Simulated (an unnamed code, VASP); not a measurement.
# HfS2: VASP beside the unnamed code, part 2 of 2

Aim: how closely do two programs agree when they are given the same cell, functional and k mesh? The structure shown is the start of the unnamed-code relaxation below; VASP solves that cell, so the two are compared at the walk's first step.

VASP 6.6.1 and the unnamed code.

So far. Step 4 (Differences): The forces differ by 31 meV/Å r.m.s., which is 44.1 % of the r.m.s. force of 0.071 eV/Å (both taken over all components).

## 7. VASP: single point, PBE with D3(BJ), start cell, pair 2

Level of this step: PBE with D3(BJ); plane waves and PAW (S, Hf_pv) (VASP).

The same cell, functional, mesh and smearing now go to VASP, with its own data sets.

The input, INCAR:

```
SYSTEM = HfS2
PREC = Accurate
ENCUT = 400
EDIFF = 1E-06
NELM = 120
ISMEAR = 0
SIGMA = 0.02
LREAL = .FALSE.
ALGO = Normal
GGA = PE
IVDW = 12
NBANDS = 17
LASPH = .TRUE.
LORBIT = 11
LWAVE = .FALSE.
LCHARG = .FALSE.
ISIF = 2
GGA_COMPAT = .FALSE.
EFERMI = MIDGAP
KPAR = 2
```

The input, POSCAR:

```
HfS2
1.0
    3.5335630000      0.0000000000      0.0000000000
   -1.7667820000      3.0601560000      0.0000000000
    0.0000000000      0.0000000000      5.7886230000
S Hf
2 1
Direct
    0.6666666667      0.3333333333      0.7455848308
    0.3333333333      0.6666666667      0.2544151692
    0.0000000000      0.0000000000      0.0000000000
```

The input, KPOINTS:

```
Automatic mesh
0
Gamma
12 12 8
0 0 0
```

PAW data sets: S and Hf_pv (PBE family, release 64).

The run is started by

```sh
> mpirun -np 2 vasp_std
```

Numbers of over 12 decimals in the logs are rounded to 6 here.

Log:

```text
[... set-up lines as in an earlier step ...]
 entering main loop
       N       E                     dE             d eps       ncg     rms          rms(c)
DAV:   1     0.796776087685E+02    0.79678E+02   -0.95826E+03  4486   0.939E+02
DAV:   2    -0.201057705092E+02   -0.99783E+02   -0.97121E+02  5943   0.221E+02
DAV:   3    -0.243874709884E+02   -0.42817E+01   -0.42704E+01  5894   0.415E+01
DAV:   4    -0.244357398391E+02   -0.48269E-01   -0.48247E-01  6219   0.518E+00
[...]
DAV:  12    -0.227978991675E+02    0.29395E-04   -0.99919E-05  5280   0.553E-02    0.443E-02
DAV:  13    -0.227979006635E+02   -0.14960E-05   -0.82289E-06  6158   0.174E-02    0.523E-03
DAV:  14    -0.227979008929E+02   -0.22935E-06   -0.52657E-07  3619   0.461E-03
   1 F= -.23861196E+02 E0= -.23861196E+02  d E =-.624578-170
```

Hardware: 2 MPI ranks of AMD EPYC 9R45 (Zen 5), shared host.

From OUTCAR (step 7):

```text
 Edisp (eV)   -1.06329

  Total       1.50909     1.50909     0.38805    -0.00000     0.00000     0.00000
  in kB      38.62733    38.62735     9.93268    -0.00001     0.00000     0.00000
  external pressure =       29.06 kB  Pullay stress =        0.00 kB

 POSITION                                       TOTAL-FORCE (eV/Angst)
 -----------------------------------------------------------------------------------
      1.76678      1.02005      4.31591         0.000000      0.000000     -0.145835
     -0.00000      2.04010      1.47271        -0.000000     -0.000000      0.145835
      0.00000      0.00000      0.00000         0.000000      0.000000      0.000000
 -----------------------------------------------------------------------------------
    total drift:                                0.000000     -0.000000      0.000000

  FREE ENERGIE OF THE ION-ELECTRON SYSTEM (eV)
  ---------------------------------------------------
  free  energy   TOTEN  =       -23.8611955312 eV

  energy  without entropy=      -23.8611955312  energy(sigma->0) =      -23.86119553

[... 1 part as in an earlier step ...]

[... 2 further parts left out ...]
[key lines of the parts left out:]
E-fermi :   4.3632
```

The run ends at a pressure of 2.91 GPa, with forces up to 0.15 eV/Å.

## 8. Differences

What differs besides the data sets and the points named for the pairs above, as far as they apply: the data sets hold 38 valence electrons in the unnamed code (on its PAW soft_1 files) and 22 in VASP. Total energies have different zeros and are not compared.

Forces (eV/Å; atoms numbered as in POSCAR):

```tsv
atom	unnamed code x, y, z	VASP x, y, z
S1	0.000, 0.000, -0.212	0.000, 0.000, -0.146
S2	0.000, 0.000, 0.212	0.000, 0.000, 0.146
Hf3	0.000, 0.000, 0.000	0.000, 0.000, 0.000
```

The forces differ by 31 meV/Å r.m.s., which is 45.1 % of the r.m.s. force of 0.069 eV/Å (both taken over all components).

## 9. The unnamed code: relaxation, PBE with D3(BJ)

The two programs are compared at the cell with which this relaxation starts, whose forces are those of its first step. The cell compared in this pair holds 63.65 Å³, against 62.59 Å³ for the pair before.

The structure compared here is the start of the unnamed-code relaxation; VASP solves that cell, so the two are compared at the walk's first step.

The input, input.yaml:

```yaml
crystal:
  lattice:
    - [3.569620075, 0.0, 0.0]
    - [-1.7848100375, 3.0913816668, 0.0]
    - [0.0, 0.0, 5.7681146342]
  atoms:
    - { symbol: S, position: [0.6666666667, 0.3333333333, 0.747481066] }
    - { symbol: S, position: [0.3333333333, 0.6666666667, 0.252518934] }
    - { symbol: Hf, position: [0.0, 0.0, 0.0] }
kpoints:
  mp_grid: { grid: [12, 12, 8] }
hamiltonian:
  xc: pbe
  dispersion: d3bj
  pseudopotentials: { kind: paw, paw: { folder: soft_1 } }
scf:
  occupations: { method: gaussian, width: 0.02 }
output:
  forces: true
  stress: true
  eigenvalues: true
relax:
  adjacent_minimum: "off"
  f_tol: 0.001
  max_steps: 60
  cell: { stress_tol: 0.01, fix: [a, b, gamma] }
```

The run is started by

```sh
> dft run input.yaml --threads 4 --pin off --max-ram 10240MiB --backend cpu --events-out ev --progress --plain --runs-dir out
```

Log:

```text
[...]
Crystal: 3 atoms, lattice volume = 63.651 Å³
Basis set: ecut = 420 eV, 1237 PW (Γ), exchange–correlation on 48×48×80 points (8 copies of the dense FFT grid, shifted against one another)
Bands: 23, of which v1, the nominal top of the filled ones, is band 19 counted from 1 (18 counted from 0)
Symmetry: 12 space group operations
[...]
k-points: 131 of 1152
[...]
k-point 130: bands = [... 15 lower, 5.4297, 6.7797, 7.2736, 7.2736, 12.1075, 12.4314, 12.4314, 15.6322]
--- Relaxed structure (4 steps of the walk, 3 accepted, 1 SCFs on fresh bases) ---
[...]
cell:  # Å, volume = 63.8778 Å³
    - [3.569620, 0, 0]
    - [-1.784810, 3.091382, 0]
    - [0, 0, 5.788623]
  atoms:
    - { symbol: S, position: [0.666667, 0.333333, 0.745585] }
    - { symbol: S, position: [0.333333, 0.666667, 0.254415] }
    - { symbol: Hf, position: [0, 0, 0] }
[key lines of the parts left out:]
SCF converged after 7 iterations
Free energy (F): -17532.000371 eV
Fermi energy:    9.659788 eV
P = ⅓ Tr σ = 1.1578 GPa (11.578 kbar)
```

Wall time 12 s (4 threads of Arm Neoverse V2, shared host); peak memory 0.47 GiB.

## 10. VASP: single point, PBE with D3(BJ), start cell, pair 3

The same cell, functional, mesh and smearing now go to VASP, with its own data sets.

INCAR is that of step 7.

The input, POSCAR:

```
HfS2
1.0
    3.5696200000      0.0000000000      0.0000000000
   -1.7848100000      3.0913820000      0.0000000000
    0.0000000000      0.0000000000      5.7681150000
S Hf
2 1
Direct
    0.6666666667      0.3333333333      0.7474810228
    0.3333333333      0.6666666667      0.2525189772
    0.0000000000      0.0000000000      0.0000000000
```

KPOINTS is that of step 7.

The run is started by

```sh
> mpirun -np 2 vasp_std
```

Log:

```text
[... set-up lines as in an earlier step ...]
 entering main loop
       N       E                     dE             d eps       ncg     rms          rms(c)
DAV:   1     0.798741484433E+02    0.79874E+02   -0.95974E+03  4454   0.939E+02
DAV:   2    -0.202203473522E+02   -0.10009E+03   -0.97575E+02  5938   0.220E+02
DAV:   3    -0.244825310665E+02   -0.42622E+01   -0.42503E+01  5889   0.415E+01
DAV:   4    -0.245312102572E+02   -0.48679E-01   -0.48657E-01  6249   0.519E+00
[...]
DAV:  12    -0.228358109396E+02    0.16498E-04   -0.62309E-05  5509   0.431E-02    0.341E-02
DAV:  13    -0.228358125942E+02   -0.16546E-05   -0.60151E-06  6033   0.147E-02    0.494E-03
DAV:  14    -0.228358128025E+02   -0.20823E-06   -0.47386E-07  3687   0.419E-03
   1 F= -.23880287E+02 E0= -.23880287E+02  d E =0.000000E+00
```

From OUTCAR (step 10):

```text
 Edisp (eV)   -1.04447

  Total       0.78002     0.78003     0.37444     0.00000     0.00000     0.00000
  in kB      19.63408    19.63408     9.42515     0.00000     0.00000     0.00000
  external pressure =       16.23 kB  Pullay stress =        0.00 kB

 POSITION                                       TOTAL-FORCE (eV/Angst)
 -----------------------------------------------------------------------------------
      1.78481      1.03046      4.31156         0.000000     -0.000000     -0.142045
     -0.00000      2.06092      1.45656        -0.000000      0.000000      0.142045
      0.00000      0.00000      0.00000        -0.000000      0.000000      0.000000
 -----------------------------------------------------------------------------------
    total drift:                                0.000000     -0.000000      0.000000

  FREE ENERGIE OF THE ION-ELECTRON SYSTEM (eV)
  ---------------------------------------------------
  free  energy   TOTEN  =       -23.8802869469 eV

  energy  without entropy=      -23.8802869469  energy(sigma->0) =      -23.88028695

[... 1 part as in an earlier step ...]

[... 2 further parts left out ...]
[key lines of the parts left out:]
E-fermi :   4.2784
```

The run ends at a pressure of 1.62 GPa, with forces up to 0.14 eV/Å.

## 11. Differences

What differs besides the data sets and the points named for the pairs above, as far as they apply: the data sets hold 38 valence electrons in the unnamed code (on its PAW soft_1 files) and 22 in VASP. Total energies have different zeros and are not compared.

Forces (eV/Å; atoms numbered as in POSCAR):

```tsv
atom	unnamed code x, y, z	VASP x, y, z
S1	0.000, 0.000, -0.208	0.000, 0.000, -0.142
S2	0.000, 0.000, 0.208	0.000, 0.000, 0.142
Hf3	0.000, 0.000, 0.000	0.000, 0.000, 0.000
```

The forces differ by 31 meV/Å r.m.s., which is 46.1 % of the r.m.s. force of 0.067 eV/Å (both taken over all components).

## 12. Results

```yaml
r_m_s_force_difference_single_point_pbe_with_d3_bj_start_cell_pair_1: 31 meV/Å
r_m_s_force_difference_single_point_pbe_with_d3_bj_start_cell_pair_2: 31 meV/Å
r_m_s_force_difference_single_point_pbe_with_d3_bj_start_cell_pair_3: 31 meV/Å
```

What this shows: The r.m.s. force difference is 31 meV/Å (single point, PBE with D3(BJ), start cell, pair 1), beyond the 12 meV/Å picked in this series as the mark of a large difference. The data sets hold unlike numbers of valence electrons (38 in the unnamed code and 22 in VASP), so part of the differences may come from the potentials. For single point, PBE with D3(BJ), start cell, pair 1, no further run moves any of the tabulated differences by more than a quarter of its size. What causes the difference of the single point, PBE with D3(BJ), start cell, pair 2 pair stays open here. What causes the difference of the single point, PBE with D3(BJ), start cell, pair 3 pair stays open here. 5 further pairs of this series are not shown here. Such differences can come from data sets, numerical settings and the points named under the comparisons, not from the functional's error against experiment.

[Lines on the potential files, build, host, timing and source positions are cut from VASP's logs without a mark.]

[Logs are printed without paths, hosts, clocks, repeated set-up lines and the standing remarks that a program may print on its own settings, such as how far it seeks lower states.]

[Hosts, paths, dates, database ids (printed as entryN), source tags and the programs' standing remarks are cut or masked in the printed files.]

[VASP runs that did not converge can be left out without a line of their own.]
